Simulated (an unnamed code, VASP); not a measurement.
**GaIr: VASP beside the unnamed code**

```
CELL_PARAMETERS angstrom
3.06292 0.00000 0.00000
0.00000 3.06292 0.00000
0.00000 0.00000 3.06292
ATOMIC_POSITIONS crystal
Ga 0.00000 0.00000 0.00000
Ir 0.50000 0.50000 0.50000
```

Change from the starting cell: volume scaled by 1.06, crystal datasets.

Alike in both runs: task electric field gradients; functional PBE; k mesh 12 × 12 × 12; occupations fermi-dirac, width 0.05 eV; no spin polarisation.

|  | VASP | unnamed code |
| --- | --- | --- |
| version | VASP 6.6.1 | unnamed code |
| potentials or method | VASP PAW PBE potentials, release 64 (Ga_d, Ir), cutoff 520 eV | all-electron PAW with datasets made for the crystal, scalar-relativistic |

```tsv
	VASP	unnamed code	unnamed code less VASP
pressure (GPa)	-0.8	-1.2	-0.43
Vzz of the field gradient on the site that differs most (V/Å²)	0.0	0.0	0.00
```

The unnamed code ran all-electron here, so the differences hold the error of VASP's frozen core and of both bases. The unnamed code warned: «gradients_without_spin_orbit».

The runs have no spin-orbit coupling, so splittings on Ir are missing.

How long it took:

|  | VASP | unnamed code |
| --- | --- | --- |
| wall time | not given | 10 s |
| run on | 1 core | 1 thread |
| processor | Intel Xeon Platinum 8559C (Emerald Rapids) | not recorded |
| launch command | `mpirun -np 1 vasp_std > vasp.out` | `dft run input.yaml --threads 1 --pin off --max-ram 2048MiB --backend cpu --events-out ev --progress --plain --runs-dir out` |

Each time is that of a single run on a shared host, so it is rough. A run may also have computed things that aren't shown. The unnamed code was a development build. These times show the scale of the cost.
